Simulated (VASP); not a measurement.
# VBrO (Pmmn) in VASP: single point with PBEsol

Aim: the single point of VBrO with PBEsol.

Everything below comes from runs of VASP 6.6.1. Logs are shortened: lines on timing, memory, paths and dates and some standing lists are left out, and cuts for length are marked.

**1. The cell of the first run**

Symmetry: Pmmn, No. 59, orthorhombic system. The conventional cell has a = 3.364 Å, b = 3.835 Å, c = 8.374 Å, α = 90.00°, β = 90.00°, γ = 90.00°. V (site symmetry mm2) has 4 O at 1.95 to 2.07 Å and 2 Br at 2.49 Å within 2.6 Å. Br (site symmetry mm2) has 2 V at 2.49 Å and 5 O at 3.05 to 3.36 Å and 2 Br at 3.36 Å within 3.4 Å. Within 2.7 Å of O (site symmetry mm2) lie 4 V at 1.95 to 2.07 Å and 4 O at 2.69 Å.

**2. Single point, PBEsol, collinear spin, ferromagnetic start**

Contents of INCAR:

```
PREC     = Accurate       # precision mode
ENCUT    = 520            # plane-wave cutoff, eV
EDIFF    = 1E-7           # SCF threshold, eV
ISMEAR   = 0              # smearing method
SIGMA    = 0.1            # smearing width, eV
LREAL    = F              # projectors in reciprocal space
LASPH    = T              # aspherical terms in the spheres
NELM     = 150            # most SCF steps
ALGO     = Normal         # electronic algorithm
ISIF     = 2              # what is computed and relaxed
LWAVE    = F              # write WAVECAR
LCHARG   = T              # write CHGCAR
ISPIN    = 2              # spin polarisation
MAGMOM   = 1.66 1.66 0 0 0 0 # initial moments
LORBIT   = 11             # projections on sites
LMAXMIX  = 4              # l up to which the mixer works
GGA      = PS             # functional
LVHAR    = T            
NBANDS   = 39             # bands
KPAR     = 4
```

Contents of KPOINTS:

```
Automatic mesh
0
Gamma
  10 10 4
```

Contents of POSCAR:

```
VBrO
1.0
    3.3636358230      0.0000000000      0.0000000000
    0.0000000000      3.8354563707      0.0000000000
    0.0000000000      0.0000000000      8.3738229144
V Br O
2 2 2
Direct
    0.5000000000      0.5000000000      0.0935784700
    0.0000000000      0.0000000000      0.9064215300
    0.0000000000      0.5000000000      0.3126762523
    0.5000000000      0.0000000000      0.6873237477
    0.0000000000      0.5000000000      0.9486499865
    0.5000000000      0.0000000000      0.0513500135
```

Potentials or basis: VASP PAW PBE potentials, release 64 (V_sv, Br, O).

Started as:

```bash
cat potpaw_PBE.64/V_sv/POTCAR potpaw_PBE.64/Br/POTCAR potpaw_PBE.64/O/POTCAR > POTCAR
mpirun -np 4 vasp_std > vasp.out
```

OUTCAR:

```text
PREC = Accurate
   ENCUT = 520
   EDIFF = 1E-7
   ISMEAR = 0
   LREAL = F
   LASPH = T
   NELM = 150
   ISIF = 2
   ISPIN = 2
   LORBIT = 11
   GGA = PS

 ion  position               nearest neighbor table
   1  0.500  0.500  0.094-   6 1.95   6 1.95   5 2.07   5 2.07   3 2.49   3 2.49
   2  0.000  0.000  0.906-   5 1.95   5 1.95   6 2.07   6 2.07   4 2.49   4 2.49
   3  0.000  0.500  0.313-   1 2.49   1 2.49
   4  0.500  0.000  0.687-   2 2.49   2 2.49
   5  0.000  0.500  0.949-   2 1.95   2 1.95   1 2.07   1 2.07
   6  0.500  0.000  0.051-   1 1.95   1 1.95   2 2.07   2 2.07

  LATTYP: Found a simple orthorhombic cell.
 ALAT       =     3.3636358230
 B/A-ratio  =     1.1402709962
 C/A-ratio  =     2.4895153206

  Lattice vectors:

 A1 = (   3.3636358230,   0.0000000000,   0.0000000000)
 A2 = (   0.0000000000,   3.8354563707,   0.0000000000)
 A3 = (   0.0000000000,   0.0000000000,   8.3738229144)

Analysis of symmetry for initial positions (statically):
=====================================================================
 Subroutine PRICEL returns:
 Original cell was already a primitive cell.

 Routine SETGRP: Setting up the symmetry group for a
 simple orthorhombic supercell.

 Subroutine GETGRP returns: Found  8 space group operations
 (whereof  4 operations were pure point group operations)
 out of a pool of  8 trial point group operations.

The static configuration has the point symmetry C_2v.
 The point group associated with its full space group is D_2h.

Analysis of symmetry for dynamics (positions and initial velocities):
=====================================================================
 Subroutine PRICEL returns:
 Original cell was already a primitive cell.

 Routine SETGRP: Setting up the symmetry group for a
 simple orthorhombic supercell.

 Subroutine GETGRP returns: Found  8 space group operations
 (whereof  4 operations were pure point group operations)
 out of a pool of  8 trial point group operations.

The dynamic configuration has the point symmetry C_2v.
 The point group associated with its full space group is D_2h.

Analysis of structural, dynamic, and magnetic symmetry:
=====================================================================
 Subroutine PRICEL returns:
 Original cell was already a primitive cell.

 Routine SETGRP: Setting up the symmetry group for a
 simple orthorhombic supercell.

 Subroutine GETGRP returns: Found  8 space group operations
 (whereof  4 operations were pure point group operations)
 out of a pool of  8 trial point group operations.

The overall configuration has the point symmetry C_2v.
 The point group associated with its full space group is D_2h.

 Subroutine INISYM returns: Found  8 space group operations
 (whereof  4 operations are pure point group operations),
 and found     1 'primitive' translations

----------------------------------------------------------------------------------------

                                     Primitive cell

  volume of cell :     108.0313

  direct lattice vectors                    reciprocal lattice vectors
     3.363635823  0.000000000  0.000000000     0.297297345  0.000000000  0.000000000
     0.000000000  3.835456371  0.000000000     0.000000000  0.260725166  0.000000000
     0.000000000  0.000000000  8.373822914     0.000000000  0.000000000  0.119419769

  length of vectors
     3.363635823  3.835456371  8.373822914     0.297297345  0.260725166  0.119419769

  position of ions in fractional coordinates (direct lattice)
     0.500000000  0.500000000  0.093578470
     0.000000000  0.000000000  0.906421530
     0.000000000  0.500000000  0.312676252
     0.500000000  0.000000000  0.687323748
     0.000000000  0.500000000  0.948649987
     0.500000000  0.000000000  0.051350013

  ion indices of the primitive-cell ions
   primitive index   ion index
                 1           1
                 2           2
                 3           3
                 4           4
                 5           5
                 6           6

[... 50 lines left out ...]
  0.400000  0.300000  0.000000      4.000000
  0.500000  0.300000  0.000000      2.000000
 [... further k-points ...]
   k-points           NKPTS =    108   k-points in BZ     NKDIM =    108   number of bands    NBANDS=     39
   number of dos      NEDOS =    301   number of ions     NIONS =      6
   total plane-waves  NPLWV =  53760
   dimension x,y,z NGX =    28 NGY =   30 NGZ =   64
   dimension x,y,z NGXF=    56 NGYF=   60 NGZF=  128
   ions per type =               2   2   2
   NGX,Y,Z   is equivalent  to a cutoff of  13.84, 13.00, 12.71 a.u.
   NGXF,Y,Z  is equivalent  to a cutoff of  27.68, 26.01, 25.41 a.u.
 SYSTEM =  unknown system
   PREC   = accura    normal or accurate (medium, high low for compatibility)
   ISTART =      0    job   : 0-new  1-cont  2-samecut
   ICHARG =      2    charge: 1-file 2-atom 10-const
   ISPIN  =      2    spin polarized calculation?
   LNONCOLLINEAR =      F non collinear calculations
   LSORBIT =      F    spin-orbit coupling
   LASPH  =      T    aspherical Exc in radial PAW
   ENCUT  =  520.0 eV  38.22 Ry    6.18 a.u.   6.25  7.13 15.57*2*pi/ulx,y,z
   NELM   =    150;   NELMIN=  2; NELMDL= -5     # of ELM steps
   EDIFF  = 0.1E-06   stopping-criterion for ELM
   LREAL  =      F    real-space projection
   EDIFFG = 0.1E-05   stopping-criterion for IOM
   NSW    =      0    number of steps for IOM
   IBRION =     -1    ionic relax: 0-MD 1-quasi-New 2-CG
   NFREE  =      0    steps in history (QN), initial steepest desc. (CG)
   ISIF   =      2    stress and relaxation
   ISYM   =      2    0-nonsym 1-usesym 2-fastsym
   POTIM  = 0.5000    time-step for ionic-motion
   TEBEG  =    0.0;   TEEND  =   0.0 temperature during run
   PSTRESS=    0.0 pullay stress
   NELECT =      52.0000    total number of electrons
   NUPDOWN=      -1.0000    fix difference up-down
   EMIN   =  10.00;   EMAX   =-10.00  energy-range for DOS
   EFERMI =   0.00;   METHOD = LEGACY
   ISMEAR =     0;   SIGMA  =   0.10  broadening in eV -4-tet -1-fermi 0-gaus
   EFERMI_NEDOS =   21; number of points for ismear=-14 and -15
   IALGO  =     38    algorithm
   IMIX   =      4    mixing-type and parameters
     AMIX     =   0.40;   BMIX     =  1.00
     AMIX_MAG =   1.60;   BMIX_MAG =  1.00
  volume/ion in A,a.u.               =      18.01       121.51
  Fermi-wavevector in a.u.,A,eV,Ry     =   1.282998  2.424515 22.396334  1.646084
  Thomas-Fermi vector in A             =   2.415277
   LORBIT       =     11    0 simple, 1 ext, 2 COOP (PROOUT), +10 PAW based schemes
   GGA     = PS    functional components
   LHFCALC =     F    Hartree Fock is set to
   AEXX    =    0.0000 exact exchange contribution
   IVDW    =     0    specifies the selected vdW correction
   LEPSILON=     F    determine dielectric tensor
   LRPA    =     F    only Hartree local field effects (RPA)
 spin polarized calculation
 Gauss-broadening in eV      SIGMA  =   0.10
  energy-cutoff  :      520.00
  volume of cell :      108.03
 maximum number of plane-waves:      2944
 NGX is ok and might be reduce to    28
   NGX = 13   NGY = 15   NGZ = 31

 number of electron      52.0000009 magnetization       4.0001116

 Free energy of the ion-electron system (eV)
  ---------------------------------------------------
  ext. energy  EPLUGINS =         0.00000000
  ---------------------------------------------------
  free energy    TOTEN  =       -43.15014795 eV

  energy without entropy =      -43.12783408  energy(sigma->0) =      -43.13899101

 E-fermi :   4.1789     XC(G=0):  -9.8203

 val. band max:        4.1766483162   @ k =   0.4000   0.5000   0.0000
 cond. band min:       4.1794792283   @ k =   0.0000   0.1000   0.2500
 fundamental gap:      0.0028309121
 Fermi energy:         4.1788501713

 spin component 1

 k-point     1 :       0.0000    0.0000    0.0000
  band No.  band energies     occupation
      1     -61.3239      1.00000
      2     -61.2870      1.00000
      3     -35.4610      1.00000
      4     -35.3286      1.00000
      5     -35.2818      1.00000
      6     -35.2581      1.00000
[... 973 lines left out ...]
     37      11.1319      0.00000
     38      11.1319      0.00000

 [... further k-points ...]

 spin component 2

 k-point     1 :       0.0000    0.0000    0.0000
  band No.  band energies     occupation
      1     -59.4627      1.00000
      2     -59.4233      1.00000
      3     -33.7948      1.00000
      4     -33.6536      1.00000
      5     -33.4207      1.00000
      6     -33.3203      1.00000
[... 973 lines left out ...]
     37      11.4692      0.00000
     38      11.4692      0.00000

 [... further k-points ...]

 [bands above 38 left out]

------------------------ aborting loop because EDIFF is reached ----------------------------------------

  FORCE on cell =-STRESS in cart. coord.  units (eV):
  Direction    XX          YY          ZZ          XY          YZ          ZX
  --------------------------------------------------------------------------------------
  -------------------------------------------------------------------------------------
  Total        0.1810130      0.2709081      0.1226499      0.0000000      0.0000000      0.0000000
  in kB        2.6845437      4.0177492      1.8189798      0.0000000      0.0000000      0.0000000
  external PRESSURE =       2.8404242 kB  Pullay stress =       0.0000000 kB

 VOLUME and BASIS-vectors are now :
 -----------------------------------------------------------------------------
  energy-cutoff  :      520.00
  volume of cell :      108.03
      direct lattice vectors                 reciprocal lattice vectors
     3.363635823  0.000000000  0.000000000     0.297297345  0.000000000  0.000000000
     0.000000000  3.835456371  0.000000000     0.000000000  0.260725166  0.000000000
     0.000000000  0.000000000  8.373822914     0.000000000  0.000000000  0.119419769

 POSITION                                       TOTAL-FORCE (eV/Angst)
 -----------------------------------------------------------------------------------
      1.68182      1.91773      0.78361         0.000000      0.000000      0.041455
      0.00000      0.00000      7.59021         0.000000      0.000000     -0.041455
      0.00000      1.91773      2.61830         0.000000      0.000000      0.017955
      1.68182      0.00000      5.75553         0.000000      0.000000     -0.017955
      0.00000      1.91773      7.94383         0.000000      0.000000     -0.017459
      1.68182      0.00000      0.43000         0.000000      0.000000      0.017459
 -----------------------------------------------------------------------------------
    total drift:                                0.000000     -0.000000     -0.000000

  FREE ENERGIE OF THE ION-ELECTRON SYSTEM (eV)
  ---------------------------------------------------
  free  energy   TOTEN  =       -43.1501479450 eV

  energy  without entropy=      -43.1278340835  energy(sigma->0) =      -43.13899101

 total charge

# of ion       s       p       d       tot
------------------------------------------
    1        2.225   6.227   3.023  11.474
    2        2.225   6.227   3.023  11.474
    3        1.608   3.244   0.024   4.876
    4        1.608   3.244   0.024   4.876
    5        1.557   3.478   0.000   5.035
    6        1.557   3.478   0.000   5.035
--------------------------------------------------
tot         10.779  25.896   6.094  42.769

 magnetization (x)

# of ion       s       p       d       tot
------------------------------------------
    1        0.018   0.018   1.817   1.853
    2        0.018   0.018   1.817   1.853
    3       -0.000  -0.024   0.007  -0.017
    4       -0.000  -0.024   0.007  -0.017
    5       -0.002  -0.014   0.000  -0.016
    6       -0.002  -0.014   0.000  -0.016
--------------------------------------------------
tot          0.032  -0.040   3.647   3.639
```

Run time: 3.5 min. Hardware: 4 MPI ranks of Intel Xeon Platinum 8375C at 2.90GHz (Ice Lake), shared host; peak memory 0.72 GiB.

Results:

- Free energy: -43.1501 eV
- Pressure: 0.3 GPa
- Largest force: 0.041 eV/Å
- Band gap on the k mesh: zero (filled and empty bands overlap)
- Net moment: 4.00 μB per cell
- Site moments: V +1.85; Br -0.02; O -0.02 μB
- Valence electrons inside the program's atomic spheres: V 11.47; Br 4.88; O 5.04

Forces on the atoms (eV/Å):
```
V    0.000  0.000  0.041
V    0.000  0.000 -0.041
Br   0.000  0.000  0.018
Br   0.000  0.000 -0.018
O    0.000  0.000 -0.017
O    0.000  0.000  0.017
```

Caveat: the PAW data sets were made with another functional, which shifts forces and pressure a little; this functional lacks dispersion, which binds the layers, so the pressure and a relaxed spacing across them are unreliable; semilocal functionals often make such compounds metallic where correlation or magnetic order opens a gap, which also shifts bond lengths. With open d or f shells a metallic result of PBEsol can be an artefact of self-interaction; +U or a hybrid may open a gap.
